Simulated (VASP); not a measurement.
# MoPt2 (Immm) in VASP: single point with PBEsol

Aim: the single point of MoPt2 with PBEsol.

Program: VASP 6.6.1. These are calculated values, not measurements. Logs are shortened: lines on timing, memory, paths and dates and some standing lists are left out, and cuts for length are marked.

**1. The cell of the first run**

It takes space group Immm (No. 71, orthorhombic). Conventional cell: a = 2.748 Å, b = 3.915 Å, c = 8.238 Å, α = 90.00°, β = 90.00°, γ = 90.00°. Pt (site symmetry mm2) has 7 Pt at 2.42 to 2.93 Å and 5 Mo at 2.68 to 2.91 Å within 3.2 Å. Within 3.5 Å of Mo (site symmetry mmm) lie 10 Pt at 2.68 to 2.91 Å and 2 Mo at 2.75 Å.

**2. Single point, PBEsol**

File INCAR:

```
SYSTEM = MoPt2
ALGO     = Fast           ! electronic algorithm
EDIFF    = 1E-7           ! SCF threshold, eV
ENCUT    = 520            ! plane-wave cutoff, eV
GGA      = PS             ! functional
ISIF     = 2              ! what is computed and relaxed
ISMEAR   = -1             ! smearing method
LASPH    = .True.         ! aspherical terms in the spheres
LCHARG   = .False.        ! write CHGCAR
LREAL    = .False.        ! projectors in reciprocal space
LWAVE    = .False.        ! write WAVECAR
NBANDS   = 24             ! bands
NELM     = 100            ! most SCF steps
PREC     = Accurate       ! precision mode
SIGMA    = 0.05           ! smearing width, eV
```

File KPOINTS:

```
k-points
0
Gamma
  12 12 12
  0 0 0
```

File POSCAR:

```
MoPt2
1.0
   -1.3740000000      1.9575000000      4.1190000000
    1.3740000000     -1.9575000000      4.1190000000
    1.3740000000      1.9575000000     -4.1190000000
Pt Mo
2 1
Direct
    0.3530000000      0.3530000000      0.0000000000
    0.6470000000      0.6470000000      0.0000000000
    0.0000000000      0.0000000000      0.0000000000
```

Potentials or basis: VASP PAW PBE potentials, release 64 (Pt, Mo_sv).

Run with:

```console
cat potpaw_PBE.64/Pt/POTCAR potpaw_PBE.64/Mo_sv/POTCAR > POTCAR
mpirun -np 1 vasp_std > vasp.out
```

OUTCAR:

```text
SYSTEM = MoPt2
   EDIFF = 1E-7
   ENCUT = 520
   GGA = PS
   ISIF = 2
   ISMEAR = -1
   LASPH = .True.
   LREAL = .False.
   NELM = 100
   PREC = Accurate

 ion  position               nearest neighbor table
   1  0.353  0.353  0.000-   2 2.42   3 2.68   3 2.68   3 2.68   3 2.68   3 2.91   2 2.93   2 2.93
                             2 2.93   2 2.93
   2  0.647  0.647  0.000-   1 2.42   3 2.68   3 2.68   3 2.68   3 2.68   3 2.91   1 2.93   1 2.93
                             1 2.93   1 2.93
   3  0.000  0.000  0.000-   2 2.68   2 2.68   2 2.68   1 2.68   2 2.68   1 2.68   1 2.68   1 2.68
                             1 2.91   2 2.91

  LATTYP: Found a body centered orthorhombic cell.
 ALAT       =     2.7480000000
 B/A-ratio  =     1.4246724891
 C/A-ratio  =     2.9978165939

  Lattice vectors:

 A1 = (  -1.3740000000,   1.9575000000,   4.1190000000)
 A2 = (   1.3740000000,  -1.9575000000,   4.1190000000)
 A3 = (   1.3740000000,   1.9575000000,  -4.1190000000)

Analysis of symmetry for initial positions (statically):
=====================================================================
 Subroutine PRICEL returns:
 Original cell was already a primitive cell.

 Routine SETGRP: Setting up the symmetry group for a
 body centered orthorhombic supercell.

 Subroutine GETGRP returns: Found  8 space group operations
 (whereof  8 operations were pure point group operations)
 out of a pool of  8 trial point group operations.

The static configuration has the point symmetry D_2h.

Analysis of symmetry for dynamics (positions and initial velocities):
=====================================================================
 Subroutine PRICEL returns:
 Original cell was already a primitive cell.

 Routine SETGRP: Setting up the symmetry group for a
 body centered orthorhombic supercell.

 Subroutine GETGRP returns: Found  8 space group operations
 (whereof  8 operations were pure point group operations)
 out of a pool of  8 trial point group operations.

The dynamic configuration has the point symmetry D_2h.

 Subroutine INISYM returns: Found  8 space group operations
 (whereof  8 operations are pure point group operations),
 and found     1 'primitive' translations

----------------------------------------------------------------------------------------

                                     Primitive cell

  volume of cell :      44.3139

  direct lattice vectors                    reciprocal lattice vectors
    -1.374000000  1.957500000  4.119000000     0.000000000  0.255427842  0.121388687
     1.374000000 -1.957500000  4.119000000     0.363901019  0.000000000  0.121388687
     1.374000000  1.957500000 -4.119000000     0.363901019  0.255427842  0.000000000

  length of vectors
     4.762965804  4.762965804  4.762965804     0.282804872  0.383613301  0.444597946

  position of ions in fractional coordinates (direct lattice)
     0.353000000  0.353000000  0.000000000
     0.647000000  0.647000000  0.000000000
     0.000000000  0.000000000  0.000000000

  ion indices of the primitive-cell ions
   primitive index   ion index
                 1           1
                 2           2
                 3           3

----------------------------------------------------------------------------------------

 KPOINTS: k-points

Automatic generation of k-mesh.
 Grid dimensions read from file:
 generate k-points for:   12   12   12

 Generating k-lattice:

  Cartesian coordinates                     Fractional coordinates (reciprocal lattice)
     0.000000000  0.021285653  0.010115724     0.083333333  0.000000000 -0.000000000
     0.030325085  0.000000000  0.010115724     0.000000000  0.083333333 -0.000000000
     0.030325085  0.021285653  0.000000000     0.000000000  0.000000000  0.083333333

  Length of vectors
     0.023567073  0.031967775  0.037049829

  Shift w.r.t. Gamma in fractional coordinates (k-lattice)
     0.000000000  0.000000000  0.000000000

 Subroutine IBZKPT returns following result:
 ===========================================

 Found    280 irreducible k-points:

 Following reciprocal coordinates:
            Coordinates               Weight
  0.000000  0.000000  0.000000      1.000000
  0.083333  0.000000 -0.000000      4.000000
  0.166667 -0.000000  0.000000      4.000000
  0.250000  0.000000  0.000000      4.000000
  0.333333 -0.000000  0.000000      4.000000
  0.416667  0.000000  0.000000      4.000000
[... 16 lines left out ...]
  0.250000  0.166667  0.000000      8.000000
  0.333333  0.166667  0.000000      8.000000
 [... further k-points ...]
   k-points           NKPTS =    280   k-points in BZ     NKDIM =    280   number of bands    NBANDS=     24
   number of dos      NEDOS =    301   number of ions     NIONS =      3
   total plane-waves  NPLWV =  46656
   dimension x,y,z NGX =    36 NGY =   36 NGZ =   36
   dimension x,y,z NGXF=    72 NGYF=   72 NGZF=   72
   ions per type =               2   1
   NGX,Y,Z   is equivalent  to a cutoff of  12.57, 12.57, 12.57 a.u.
   NGXF,Y,Z  is equivalent  to a cutoff of  25.13, 25.13, 25.13 a.u.
 SYSTEM =  MoPt2
   PREC   = accura    normal or accurate (medium, high low for compatibility)
   ISTART =      0    job   : 0-new  1-cont  2-samecut
   ICHARG =      2    charge: 1-file 2-atom 10-const
   ISPIN  =      1    spin polarized calculation?
   LNONCOLLINEAR =      F non collinear calculations
   LSORBIT =      F    spin-orbit coupling
   LASPH  =      T    aspherical Exc in radial PAW
   ENCUT  =  520.0 eV  38.22 Ry    6.18 a.u.   8.86  8.86  8.86*2*pi/ulx,y,z
   NELM   =    100;   NELMIN=  2; NELMDL= -5     # of ELM steps
   EDIFF  = 0.1E-06   stopping-criterion for ELM
   LREAL  =      F    real-space projection
   EDIFFG = 0.1E-05   stopping-criterion for IOM
   NSW    =      0    number of steps for IOM
   IBRION =     -1    ionic relax: 0-MD 1-quasi-New 2-CG
   NFREE  =      0    steps in history (QN), initial steepest desc. (CG)
   ISIF   =      2    stress and relaxation
   ISYM   =      2    0-nonsym 1-usesym 2-fastsym
   POTIM  = 0.5000    time-step for ionic-motion
   TEBEG  =    0.0;   TEEND  =   0.0 temperature during run
   PSTRESS=    0.0 pullay stress
   NELECT =      34.0000    total number of electrons
   NUPDOWN=      -1.0000    fix difference up-down
   EMIN   =  10.00;   EMAX   =-10.00  energy-range for DOS
   EFERMI =   0.00;   METHOD = LEGACY
   ISMEAR =    -1;   SIGMA  =   0.05  broadening in eV -4-tet -1-fermi 0-gaus
   EFERMI_NEDOS =   21; number of points for ismear=-14 and -15
   IALGO  =     68    algorithm
   IMIX   =      4    mixing-type and parameters
     AMIX     =   0.40;   BMIX     =  1.00
     AMIX_MAG =   1.60;   BMIX_MAG =  1.00
  volume/ion in A,a.u.               =      14.77        99.68
  Fermi-wavevector in a.u.,A,eV,Ry     =   1.498722  2.832174 30.560960  2.246167
  Thomas-Fermi vector in A             =   2.610444
   LORBIT       =      0    0 simple, 1 ext, 2 COOP (PROOUT), +10 PAW based schemes
   GGA     = PS    functional components
   LHFCALC =     F    Hartree Fock is set to
   AEXX    =    0.0000 exact exchange contribution
   IVDW    =     0    specifies the selected vdW correction
   LEPSILON=     F    determine dielectric tensor
   LRPA    =     F    only Hartree local field effects (RPA)
 non-spin polarized calculation
 RMM-DIIS sequential band-by-band and
  energy-cutoff  :      520.00
  volume of cell :       44.31
 maximum number of plane-waves:      1217
   NGX = 17   NGY = 17   NGZ = 17

 number of electron      34.0000000 magnetization

 Free energy of the ion-electron system (eV)
  ---------------------------------------------------
  ext. energy  EPLUGINS =         0.00000000
  ---------------------------------------------------
  free energy    TOTEN  =       -26.32234570 eV

  energy without entropy =      -26.30729553  energy(sigma->0) =      -26.31482062

 E-fermi :  12.4013     XC(G=0): -13.7637

 val. band max:       12.3986032847   @ k =  -0.4167   0.1667   0.0833
 cond. band min:      12.4023899577   @ k =  -0.3333   0.2500  -0.0000
 fundamental gap:      0.0037866731
 Fermi energy:        12.4013063936

 k-point     1 :       0.0000    0.0000    0.0000
  band No.  band energies     occupation
      1     -48.9370      2.00000
      2     -23.1143      2.00000
      3     -23.0689      2.00000
      4     -22.5417      2.00000
      5       2.4223      2.00000
      6       6.1942      2.00000
[... 16 lines left out ...]
     23      20.9200      0.00000
     24      22.1843      0.00000

 k-point     2 :       0.0833    0.0000   -0.0000
  band No.  band energies     occupation
      1     -48.9368      2.00000
      2     -23.1166      2.00000
      3     -23.0682      2.00000
      4     -22.5419      2.00000
      5       2.5378      2.00000
      6       6.1262      2.00000
[... 16 lines left out ...]
     23      20.1009      0.00000
     24      21.2491      0.00000

 k-point     3 :       0.1667   -0.0000    0.0000
  band No.  band energies     occupation
      1     -48.9363      2.00000
      2     -23.1228      2.00000
      3     -23.0665      2.00000
      4     -22.5423      2.00000
      5       2.8720      2.00000
      6       6.0204      2.00000
[... 16 lines left out ...]
     23      18.9300      0.00000
     24      20.6174      0.00000
[... 514 lines left out ...]
 k-point    23 :       0.2500    0.1667    0.0000
  band No.  band energies     occupation
      1     -48.9096      2.00000
      2     -23.1042      2.00000
      3     -23.0398      2.00000
      4     -22.7773      2.00000
      5       4.2797      2.00000
      6       5.8765      2.00000
[... 16 lines left out ...]
     23      20.2564      0.00000
     24      23.1571      0.00000

 k-point    24 :       0.3333    0.1667    0.0000
  band No.  band energies     occupation
      1     -48.9091      2.00000
      2     -23.1111      2.00000
      3     -23.0382      2.00000
      4     -22.7771      2.00000
      5       4.8381      2.00000
      6       5.6481      2.00000
[... 16 lines left out ...]
     23      20.0955      0.00000
     24      23.9007      0.00000

 [... further k-points ...]

------------------------ aborting loop because EDIFF is reached ----------------------------------------

  FORCE on cell =-STRESS in cart. coord.  units (eV):
  Direction    XX          YY          ZZ          XY          YZ          ZX
  --------------------------------------------------------------------------------------
  -------------------------------------------------------------------------------------
  Total        0.6976249      1.3340475      7.3575156      0.0000000      0.0000000      0.0000000
  in kB       25.2227399     48.2327010    266.0121584      0.0000000      0.0000000      0.0000000
  external PRESSURE =     113.1558664 kB  Pullay stress =       0.0000000 kB

 VOLUME and BASIS-vectors are now :
 -----------------------------------------------------------------------------
  energy-cutoff  :      520.00
  volume of cell :       44.31
      direct lattice vectors                 reciprocal lattice vectors
    -1.374000000  1.957500000  4.119000000     0.000000000  0.255427842  0.121388687
     1.374000000 -1.957500000  4.119000000     0.363901019  0.000000000  0.121388687
     1.374000000  1.957500000 -4.119000000     0.363901019  0.255427842  0.000000000

 POSITION                                       TOTAL-FORCE (eV/Angst)
 -----------------------------------------------------------------------------------
      0.00000      0.00000      2.90801         0.000000     -0.000000     -4.919336
      0.00000      0.00000      5.32999        -0.000000      0.000000      4.919336
      0.00000      0.00000      0.00000        -0.000000      0.000000      0.000000
 -----------------------------------------------------------------------------------
    total drift:                                0.000000      0.000000      0.000000

  FREE ENERGIE OF THE ION-ELECTRON SYSTEM (eV)
  ---------------------------------------------------
  free  energy   TOTEN  =       -26.3223456995 eV

  energy  without entropy=      -26.3072955329  energy(sigma->0) =      -26.31482062
```

Wall time 6 min (1 thread of Intel Xeon Platinum 8488C (Sapphire Rapids), shared host); peak memory 0.43 GiB.

What came out:

| Property | Result |
| --- | --- |
| Free energy | -26.3223 eV |
| Pressure | 11.3 GPa |
| Largest force | 4.919 eV/Å |
| Band gap on the k mesh | zero (bands 17 and 18 overlap by 2.16 eV) |

Forces on the atoms (eV/Å):
```
Pt   0.000  0.000 -4.919
Pt   0.000  0.000  4.919
Mo   0.000  0.000  0.000
```

Caveat: the stress differs along the axes, from 3 to 27 GPa; the PAW data sets were made with another functional, which shifts forces and pressure a little; spin-orbit coupling is left out, which moves the levels of the heavy elements.
